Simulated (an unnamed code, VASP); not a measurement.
**B27P27H (start site: H_i (antibonding, by P)): VASP beside the unnamed code**

Aim: how closely do two programs agree when they are given the same cell, functional and k mesh? The cell is taken from a series of runs on this material, whose earlier steps may have relaxed, scaled, displaced or heated it; both programs get it as it stands.

Calculated with the unnamed code; plane waves, with VASP 6.6.1 beside it; r2SCAN.

### 1. The structure

The cell holds 55 atoms: 27 B, 27 P and 1 H. Cell: a = 9.912 Å, b = 9.912 Å, c = 9.912 Å, α = 60.0°, β = 60.0°, γ = 60.0°. It derives from BP (BP (F-43m)). Nearest the centre at fractional (0.189, 0.523, 0.523): H55 at 0.37 Å, P32 at 1.46 Å, B9 at 2.10 Å, B17 at 2.10 Å, B15 at 2.10 Å, P50 at 2.26 Å, P31 at 2.27 Å, P29 at 2.27 Å. The cell carries charge +1.

Structure file:

```
B P H
1.0
     0.00000    7.00869    7.00869
     7.00869    0.00000    7.00869
     7.00869    7.00869    0.00000
B P H
27 27 1
Direct
  0.00040 0.99948 0.00014
  0.00046 0.99943 0.33348
  0.00033 0.99958 0.66689
  0.00045 0.33283 0.00008
  0.00051 0.33291 0.33356
  0.99950 0.33191 0.66792
  0.00033 0.66624 0.00022
  0.99951 0.66726 0.33256
  0.99739 0.66824 0.66890
  0.33375 0.99941 0.00005
  0.33381 0.99957 0.33340
  0.33390 0.99849 0.66699
  0.33382 0.33275 0.00022
  0.33479 0.33199 0.33265
  0.33575 0.32991 0.66877
  0.33392 0.66633 0.99914
  0.33573 0.66809 0.33058
  0.33411 0.66652 0.66718
  0.66707 0.99949 0.00013
  0.66706 0.99949 0.33348
  0.66697 0.99942 0.66684
  0.66705 0.33283 0.00015
  0.66703 0.33284 0.33349
  0.66714 0.33277 0.66689
  0.66698 0.66617 0.00007
  0.66714 0.66623 0.33341
  0.66597 0.66635 0.66703
  0.25133 0.24961 0.25013
  0.25144 0.24908 0.58381
  0.25137 0.24921 0.91753
  0.25146 0.58330 0.24954
  0.25021 0.58202 0.58256
  0.25117 0.58303 0.91660
  0.25138 0.91699 0.24974
  0.25118 0.91607 0.58355
  0.25122 0.91619 0.91671
  0.58477 0.24953 0.25004
  0.58513 0.24923 0.58375
  0.58452 0.24968 0.91692
  0.58512 0.58322 0.24975
  0.58422 0.58302 0.58355
  0.58435 0.58306 0.91672
  0.58453 0.91639 0.25020
  0.58436 0.91620 0.58358
  0.58447 0.91635 0.91688
  0.91787 0.24974 0.25026
  0.91772 0.24961 0.58372
  0.91765 0.24951 0.91718
  0.91773 0.58319 0.25013
  0.91737 0.58324 0.58376
  0.91731 0.58324 0.91759
  0.91765 0.91665 0.25003
  0.91732 0.91705 0.58377
  0.91781 0.91639 0.91692
  0.17326 0.50724 0.50827
```

### 2. The unnamed code: single point, r2SCAN

The unnamed code runs on its PAW soft_1 files.

With cell and atoms fixed, the geometry can't cause a difference; cores, projectors, grids and the points listed under the comparison can.

input.yaml

```yaml
crystal:
  checkpoint: "../qp1_M2.relax.run"
  host: checkpoint
total_charge: 1
basis:
  ecutwfc: 500
  xc_grid: 2
hamiltonian:
  xc: r2scan
  pseudopotentials: { kind: paw, paw: { folder: soft_1 } }
kpoints:
  mp_grid: { grid: [2, 2, 2], shift: [0.5, 0.5, 0.5] }
magnetization:
  spin_polarized: true
  initial_magnetization: 2
  spin_locking: { lock_magnetization: hard }
scf:
  occupations: { method: fixed }
  max_iter: 80
output:
  forces: true
  eigenvalues: true
  charged_corrections:
    epsilon: 9.31
    static_epsilon: 9.42
    defect_position: [0.189277, 0.522611, 0.522611]
  eigenstates: { localisation: true }
  populations: true
  efg: {}
checkpoint:
  read: "../qp1_M2.relax.run"
  write: "../qp1_M2.point.run"
  compress: false
  write_wavefunctions: false
  write_every: 100000
```

The run is started by

```
$ dft run input.yaml --threads 4 --pin off --max-ram 7536MiB --backend cpu --events-out ev --progress --plain --runs-dir out
```

Numbers of over 12 decimals in the logs are rounded to 6 here.

What it wrote:

```text
Warning: This run holds its total moment fixed (magnetization.spin_locking.lock_magnetization: hard) and mixes its density by anderson or broyden (scf.mixing.algorithm, typed or taken by auto). Slabs with a fixed moment have converged under broyden above another state at the same moment, at the default mixing steps and at smaller ones, and under scf.lower_state_search: standard, light or off a state that such a mixer [...]
crystal.checkpoint: the structure is that of <dir>, a `relax` run, at its step 12: its result, under r2scan at a charge of 1 e; 55 atoms read, 0 with a starting moment; crystal.structure_sha256 for this input is
Engine: dft, x86_64-unknown-linux-gnu
Pseudopotentials: kind: paw
Pseudopotential: B, paw, valence charge 3, recommended cutoff 500 eV (meta_gga), soft_1/B.paw
Pseudopotential: P, paw, valence charge 5, recommended cutoff 500 eV (meta_gga), soft_1/P.paw
Pseudopotential: H, paw, valence charge 1, recommended cutoff 500 eV (meta_gga), soft_1/H.paw
Functional definition: r2SCAN
  parameter k0 = 0.174
  parameter k1 = 0.065
  parameter a1 = 4.9479
  exchange = r2scan_x(k0 = k0, k1 = k1, a1 = a1)
  correlation = r2scan_c
Crystal: 55 atoms, lattice volume = 688.559 Å³
Basis set: ecut = 500 eV, 17477 PW (Γ), exchange–correlation on 150×150×150 points (8 copies of the dense FFT grid, shifted against one another)
Bands: 164, of which v1, the nominal top of the filled ones, is band 108 counted from 1 (107 counted from 0)
Symmetry: 1 space group operations
Space group: P1 (ITA 1), of the structure as read, at distance tolerance 8.8e-5 Å
Magnetic group: BNS 1.1 (UNI 1), of the structure as read, at distance tolerance 8.8e-5 Å
k-points: 4 of 8 (time reversal used)
Non-local potential: B, projectors of the file, l = 0: 2, l = 1: 2, l = 2: 1
Non-local potential: P, projectors of the file, l = 0: 2, l = 1: 2, l = 2: 1
Non-local potential: H, projectors of the file, l = 0: 2, l = 1: 1
PAW form: soft (Blöchl's): semilocal exchange-correlation on the pseudo side does not see the compensation charge
PAW frozen core: B, regenerated for the run's functional (the file was generated under x = pbe(κ = 0.804, μ = 0.219515), c = pbe(β = 0.066725))
PAW frozen core: P, regenerated for the run's functional (the file was generated under x = pbe(κ = 0.804, μ = 0.219515), c = pbe(β = 0.066725))
PAW one-centre angular grid: B, 302 points (default); XC on 223 of its mesh's 2233 points in the sphere
PAW one-centre angular grid: P, 302 points (default); XC on 160 Gauss nodes
PAW one-centre angular grid: H, 302 points (default); XC on 160 Gauss nodes
Initial density: read from a saved state, or passed on in memory by an earlier SCF of this step, an earlier step, the calling program or the single point that the run made first
Stability of the state it starts from, as read at its close in the collinear treatment: not read, because the mixer in use, unlike msr1, does not test its closes by its own steps (another_mixer); its run was given moments
Starting moments: Σ|m| = 2 μB on 55 of 55 sites; this step starts from the density that it was given
Initial wavefunctions: those read from a saved state, or passed on in memory by an earlier step or the calling program
Functional: x = r2scan, c = r2scan; τ floored in thin density (d = 2e-4 eV/Å³)
SCF iter   1: F=—  HF=-24768.920491 eV  |F-HF|=—  |Δ(HF+E_count)|=         —  Δρ=6.49e-7 (↑6.30e-7 ↓6.49e-7)  dr2=6.80e-9  dr2_τ=5.46e-11  dr2_m=3.41e-11  M=2.000 μB ∫|m|=2.137 μB  β_m=1.20  ethr=9.97e-12  ⟨swp⟩=4.0  Hψ=3091  notcnv=0
preconditioner: auto → Resta (q_TF=auto, 2.249 Å⁻¹)  ε∞=4.6  [insulator: Δε(μ)=0.055 eV  Ē_g=10.923 eV  n_scr=136 (ndim 8)  ℏωp=20.8 eV  f_vac=0.000  ε∞_Penn≈4.6]
spin=Collinear: Resta preconditioning applied to the charge; magnetization (m = ρ↑ − ρ↓) channel mixes plain (no charge-response kernel on spin).
SCF iter   2: F=-24768.920491 eV  HF=-24768.920491 eV  |F-HF|=4.98e-9  |Δ(HF+E_count)|=   4.31e-9  Δρ=4.85e-7 (↑4.82e-7 ↓4.85e-7)  dr2=3.81e-9  dr2_τ=3.07e-11  dr2_m=3.96e-12  M=2.000 μB ∫|m|=2.137 μB  ethr=3.15e-12  ⟨swp⟩=2.5  Hψ=2210  notcnv=0
SCF 1 converged in 2 iterations: F = -24768.920491 eV  dr2 = 3.81e-9
  greatest PAW one-centre occupation: 0.762 electrons in one spin orbital (limit 2), on the P atom at site 7 (counted from 0), in its partial waves of l = 0
[...]
--- Charged-cell corrections in eV (Makov–Payne, q = +1.000 e, ε = 9.310 of the electrons, 9.420 with the ions) ---
  F (periodic)     = -24768.920491  (uncorrected; the corrections below are reported, never added to it)
  E_corr1          = +0.252948  (monopole, q²α_M/2εL)
  F Makov-Payne    = n/a  (the rows are of the electrons' constant alone; dft place-levels tells what screens the charge)
  no potential alignment in this run, which stands beside a crystal: run the host's input off dft write-host-input, and read the two finished runs by dft place-levels (neither reads a slab, a wire or a sheet, whose cell leaves a vacuum)
--- Band table (eV; the first three rows and the last of 8) ---
  k-point 0 ↑: bands = [... 104 lower, 6.9373, 7.0225, 7.3436, 7.8201, 7.8450, 9.9564, 9.9638, 10.0642, ... 52 higher]
  k-point 1 ↑: bands = [... 104 lower, 6.6813, 6.9227, 7.2496, 7.5127, 7.7505, 10.0289, 10.7088, 10.7719, ... 52 higher]
  k-point 2 ↑: bands = [... 104 lower, 6.6788, 6.9207, 7.2483, 7.5098, 7.7515, 10.0264, 10.7097, 10.7703, ... 52 higher]
  k-point 3 ↓: bands = [... 104 lower, 6.7311, 6.9768, 7.2888, 7.5672, 9.0452, 10.1159, 10.7544, 10.8096, ... 52 higher]
--- Löwdin populations: 55 sites ---
  site symbol       q [e]    m [muB]
     0      B      3.5480     0.0226
     1      P      4.3518     0.0166
     2      B      3.5482     0.0235
     3      P      4.3632     0.0043
     4      B      3.5480     0.0231
     5      P      4.3493     0.0181
     6      B      3.5482     0.0235
     7      P      4.3632     0.0045
     8      B      3.5478     0.0222
     9      P      4.3729    -0.0153
    10      B      3.5435     0.0398
    11      P      4.3517     0.0132
    12      B      3.5480     0.0231
    13      P      4.3493     0.0181
    14      B      3.5435     0.0394
    15      P      4.3517     0.0132
    16      B      3.5383     0.0637
    17      P      4.3529     0.0144
    18      B      3.5481     0.0249
    19      P      4.3517     0.0173
    20      B      3.5480     0.0229
    21      P      4.3491     0.0180
    22      B      3.5546     0.0700
    23      P      4.3540     0.0152
[...]
47      P      4.3490     0.0181
    48      B      3.5481     0.0251
    49      P      4.3516     0.0174
    50      B      3.5480     0.0230
    51      P      4.3491     0.0181
    52      B      3.5545     0.0732
    53      P      4.3540     0.0152
    54      H      0.9722     0.5105
  spilling = 0.007849 (of n_electrons = 216.000000)
```

Elapsed: 24 s, on 4 threads of Intel Xeon 6975P-C (Granite Rapids), shared host; peak memory 3.3 GiB.

### 3. VASP: single point, r2SCAN

The same cell, functional and mesh now go to VASP, with its own data sets.

Lines of VASP's logs that name or quote its potential files are left out.

INCAR

```
SYSTEM = B27P27H
PREC = Accurate
ENCUT = 460
EDIFF = 1E-06
NELM = 200
ISMEAR = 0
SIGMA = 0.01
LREAL = Auto
ALGO = Normal
METAGGA = R2SCAN
LASPH = .TRUE.
NELECT = 216
NBANDS = 152
ISPIN = 2
MAGMOM = 0.01 0.01 0.01 0.01 0.01 0.02 0.01 0.02 0.04 0.02 0.01 0.04 0.01 0.02 0.04 0.04 0.04 0.07 0.01 0.01 0.02 0.01 0.01 0.01 0.02 0.01 0.04 0.01 0.02 0.01 0.02 0.01 0.01 0.01 0.01 0.01 0.01 0.01 0.01 0.01 0.01 0.01 0.01 0.01 0.01 0.01 0.01 0.01 0.01 0.02 0.01 0.01 0.01 0.01 0.37
LORBIT = 11
LWAVE = .FALSE.
LCHARG = .FALSE.
ISIF = 2
ISYM = 0
NUPDOWN = 2
GGA_COMPAT = .FALSE.
LMIXTAU = .TRUE.
KPAR = 4
```

POSCAR

```
B27P27H
1.0
    0.0000000000      7.0086929125      7.0086929125
    7.0086929125      0.0000000000      7.0086929125
    7.0086929125      7.0086929125      0.0000000000
B P H
27 27 1
Direct
    0.0004032203      0.9994811357      0.0001429796
    0.0004550151      0.9994260462      0.3334845914
    0.0003334071      0.9995753909      0.6668902695
    0.0004454727      0.3328341726      0.0000841519
    0.0005053453      0.3329115506      0.3335577321
    0.9995048907      0.3319075912      0.6679237435
    0.0003282350      0.6662440996      0.0002228090
    0.9995134240      0.6672625483      0.3325640110
    0.9973911643      0.6682363880      0.6689048414
    0.3337512671      0.9994068720      0.0000536345
    0.3338050166      0.9995733549      0.3333975330
    0.3339029769      0.9984881118      0.6669871376
    0.3338205437      0.3327464106      0.0002234409
    0.3347853083      0.3319871253      0.3326527570
    0.3357499632      0.3299136745      0.6687663442
    0.3339190715      0.6663253856      0.9991383097
    0.3357282811      0.6680905436      0.3305816563
    0.3341140920      0.6665177006      0.6671828391
    0.6670654353      0.9994864864      0.0001273008
    0.6670595613      0.9994855621      0.3334766944
    0.6669680509      0.9994223163      0.6668365174
    0.6670452691      0.3328294682      0.0001483034
    0.6670328554      0.3328423371      0.3334926722
    0.6671368800      0.3327676489      0.6668864747
    0.6669803713      0.6661745702      0.0000660379
    0.6671398251      0.6662296611      0.3334082592
    0.6659733809      0.6663474236      0.6670285147
    0.2513256175      0.2496129200      0.2501265931
    0.2514375253      0.2490807781      0.5838051973
    0.2513714951      0.2492090496      0.9175274537
    0.2514605921      0.5832952472      0.2495399419
    0.2502079354      0.5820245241      0.5825617286
    0.2511730004      0.5830252038      0.9165999273
    0.2513764659      0.9169871878      0.2497387921
    0.2511778171      0.9160723096      0.5835517053
    0.2512240368      0.9161938477      0.9167094818
    0.5847655231      0.2495337373      0.2500408735
    0.5851285592      0.2492331858      0.5837480402
    0.5845210144      0.2496829410      0.9169203134
    0.5851231720      0.5832225719      0.2497543907
    0.5842198353      0.5830241245      0.5835482069
    0.5843549495      0.5830597956      0.9167162761
    0.5845253415      0.9163900706      0.2502039761
    0.5843588210      0.9161995625      0.5835767776
    0.5844734298      0.9163468250      0.9168831215
    0.9178746602      0.2497445533      0.2502581906
    0.9177185922      0.2496076428      0.5837226299
    0.9176502071      0.2495070829      0.9171762521
    0.9177293092      0.5831903712      0.2501309535
    0.9173654227      0.5832359750      0.5837648518
    0.9173103215      0.5832367426      0.9175859930
    0.9176535515      0.9166450566      0.2500278123
    0.9173165771      0.9170487392      0.5837678410
    0.9178144591      0.9163914897      0.9169246837
    0.1732584351      0.5072415942      0.5082730687
```

KPOINTS

```
Points of the shifted mesh
8
Reciprocal
 0.2500000000  0.2500000000  0.2500000000 1
 0.2500000000  0.2500000000  0.7500000000 1
 0.2500000000  0.7500000000  0.2500000000 1
 0.2500000000  0.7500000000  0.7500000000 1
 0.7500000000  0.2500000000  0.2500000000 1
 0.7500000000  0.2500000000  0.7500000000 1
 0.7500000000  0.7500000000  0.2500000000 1
 0.7500000000  0.7500000000  0.7500000000 1
```

PAW data sets: B, P and H (PBE family, release 64).

The run is started by

```
$ mpirun -np 8 vasp_std
```

What it wrote:

```text
[banner, memory and clock lines left out]
running    8 mpi-ranks, on    1 nodes
[...]
|                                                                             |
|           W    W    AA    RRRRR   N    N  II  N    N   GGGG   !!!           |
|           W    W   A  A   R    R  NN   N  II  NN   N  G    G  !!!           |
|           W    W  A    A  R    R  N N  N  II  N N  N  G       !!!           |
|           W WW W  AAAAAA  RRRRR   N  N N  II  N  N N  G  GGG   !            |
|           WW  WW  A    A  R   R   N   NN  II  N   NN  G    G                |
|           W    W  A    A  R    R  N    N  II  N    N   GGGG   !!!           |
|                                                                             |
|     For optimal performance we recommend to set                             |
|       NCORE = 2 up to number-of-cores-per-socket                            |
|     NCORE specifies how many cores store one orbital (NPAR=cpu/NCORE).      |
|     This setting can greatly improve the performance of VASP for DFT.       |
[...]
DAV:   5    -0.517857065149E+03   -0.36106E-01   -0.36015E-01  6080   0.119E+00BRMIX: very serious problems
 the old and the new charge density differ
 old charge density:   217.00000 new  216.00000
BRMIX: very serious problems
 the old and the new charge density differ
 old charge density:   217.00000 new  216.00000
BRMIX: very serious problems
 the old and the new charge density differ
 old charge density:   217.00000 new  216.00000
BRMIX: very serious problems
 the old and the new charge density differ
 old charge density:   217.00000 new  216.00000
    0.363E+01
DAV:   6    -0.492774697539E+03    0.25082E+02   -0.20943E+01  5512   0.931E+00    0.220E+01
DAV:   7    -0.464783967212E+03    0.27991E+02   -0.56697E+00  5872   0.571E+00    0.467E+00
DAV:   8    -0.469724177247E+03   -0.49402E+01   -0.90093E+00  5344   0.712E+00    0.180E+00
DAV:   9    -0.471454898722E+03   -0.17307E+01   -0.10389E+00  5504   0.299E+00    0.784E-01
[...]
DAV:  18    -0.471515650604E+03   -0.73720E-05   -0.62270E-06  5360   0.814E-03    0.238E-03
DAV:  19    -0.471515653688E+03   -0.30838E-05   -0.69893E-07  3272   0.243E-03    0.148E-03
DAV:  20    -0.471515653714E+03   -0.25644E-07   -0.19578E-07  3104   0.124E-03
   1 F= -.47151565E+03 E0= -.47151561E+03  d E =-.855082E-04  mag=     2.0000
```

Hardware: 8 MPI ranks of AMD EPYC 7R43 (Zen 3), shared host.

Parts of OUTCAR (step 3):

```text
  FREE ENERGIE OF THE ION-ELECTRON SYSTEM (eV)
  ---------------------------------------------------
  free  energy   TOTEN  =      -471.5156537138 eV

  energy  without entropy=     -471.5155682055  energy(sigma->0) =     -471.51561096

 magnetization (x)
# of ion       s       p       d       tot
------------------------------------------
    1        0.001   0.013   0.000   0.014
    2        0.002   0.013   0.000   0.015
    3        0.001   0.014   0.000   0.015
    4        0.002   0.013   0.000   0.015
    5        0.002   0.013   0.000   0.014
    6        0.005   0.021   0.000   0.026
    7        0.001   0.013   0.000   0.015
    8        0.005   0.021   0.000   0.025
    9        0.009   0.030   0.000   0.039
   10        0.001   0.014   0.000   0.015
   11        0.001   0.013   0.000   0.014
   12        0.008   0.034   0.000   0.042
   13        0.001   0.013   0.000   0.014
[...]
--------------------------------------------------
tot          0.369   0.811   0.000   1.180

[... 1 further part left out ...]
```

The run ends at a pressure of -15.14 GPa, with forces up to 0.019 eV/Å.

### 4. Comparison

Known differences besides the potentials themselves: VASP starts from the moments at which the unnamed code ended; VASP keeps PBE cores, the unnamed code makes them for the functional; fixed occupations in the unnamed code, narrow Gaussian smearing in VASP; the cutoff is 500 eV in the unnamed code and 460 eV in VASP (PREC = Accurate, projectors in real space); site moments are counted in spheres of each program's own size. Total energies have different zeros and are not compared.

The two programs side by side:

```
                             quantity  unnamed  VASP  difference
total moment, fixed by the input (μB)    2.00  2.00        0.00
                   moment on H55 (μB)    0.37  0.25       +0.12
                   moment on B18 (μB)    0.07  0.08       -0.01
```

The largest component of a force difference here is 17 meV/Å. The cell carries a charge of +1 e against a uniform background, so its pressure also hangs on how the neutralising background is counted, and in a defect's cell a gap may be the spacing between its levels.

### 5. Results

| Property | Result |
| --- | --- |
| difference in moment on H55 (single point, r2SCAN) | 0.12 μB |
| r.m.s. force difference (single point, r2SCAN) | 7.7 meV/Å |

The r.m.s. force difference is 7.7 meV/Å (single point, r2SCAN), within the 12 meV/Å picked in this series as the mark of a large difference. Such differences can come from data sets, numerical settings and the points named under the comparisons, not from the functional's error against experiment.

[Lines on the potential files, build, host, timing and source positions are cut from VASP's logs without a mark.]

[Logs are printed without paths, hosts, clocks, repeated set-up lines and the standing remarks that a program may print on its own settings, such as how far it seeks lower states.]

[Hosts, paths, dates, database ids (printed as entryN), source tags and the programs' standing remarks are cut or masked in the printed files.]

[VASP runs that did not converge can be left out without a line of their own.]
